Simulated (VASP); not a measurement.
## ZnSe (Stilleite): single point with LDA

**What was measured.**

“Alloy Disordering Effects on the Thermal Conductivity and Energy Gap Temperature Dependence of Cd1−xZnxSe Ternary Crystals Grown by the Bridgman Method”, 2023, pmc:10253836 reports, for a bulk crystal of ZnSe at 300 K: band gap 2.695 ± 0.003 eV (an exciton energy, a little under the gap).

Crystal: ZnSe (Stilleite).

```xyz
2
Lattice="0.0000 2.7839 2.7839 2.7839 0.0000 2.7839 2.7839 2.7839 0.0000" Properties=species:S:1:pos:R:3 pbc="T T T"
Zn    0.0000    0.0000    0.0000
Se    1.3919    1.3919    1.3919
```

```
Program             : VASP 6.6.1
Task                : single point
Functional          : LDA
Potentials or basis : VASP PAW LDA potentials, release 64 (Zn, Se)
Cutoff              : 520 eV
k mesh              : 8 × 8 × 8
Occupations         : fermi-dirac, width 0.02 eV
Spin                : no spin polarisation
```

| Quantity | Value |
| --- | --- |
| Pressure | 0.4 GPa |
| Band gap on the k mesh | 1.29 eV, direct |

Levels at points of the mesh, in eV from the valence-band top:
| k point | band 7 | band 8 | band 9 | band 10 | band 11 | band 12 |
| --- | --- | --- | --- | --- | --- | --- |
| (0.00, 0.00, 0.00) | 0.00 | 0.00 | 0.00 | 1.29 | 5.68 | 5.68 |
| (0.50, 0.00, 0.00) | -5.64 | -0.96 | -0.96 | 2.47 | 6.27 | 6.27 |
| (0.50, 0.50, 0.00) | -5.07 | -2.40 | -2.40 | 2.69 | 3.31 | 10.93 |

Wall time 18 s on 1 thread of Intel(R) Xeon(R) Platinum 8488C (Sapphire Rapids) (shared host), peak memory 0.16 GiB.

Against the measured gap of ZnSe, 2.695 eV (an exciton energy, a little under the gap; 300 K; “Alloy Disordering Effects on the Thermal Conductivity and Energy Gap Temperature Dependence of Cd1−xZnxSe Ternary Crystals Grown by the Bridgman Method”, 2023, pmc:10253836), the calculated 1.29 eV is off by -1.41 eV. So large a miss can be the level of theory's own, or it may mean another phase, state or a wrong row. Spin-orbit coupling on Se is left out. The value is that of LDA, without temperature or zero-point motion. Semilocal functionals fall short of measured gaps as a rule.
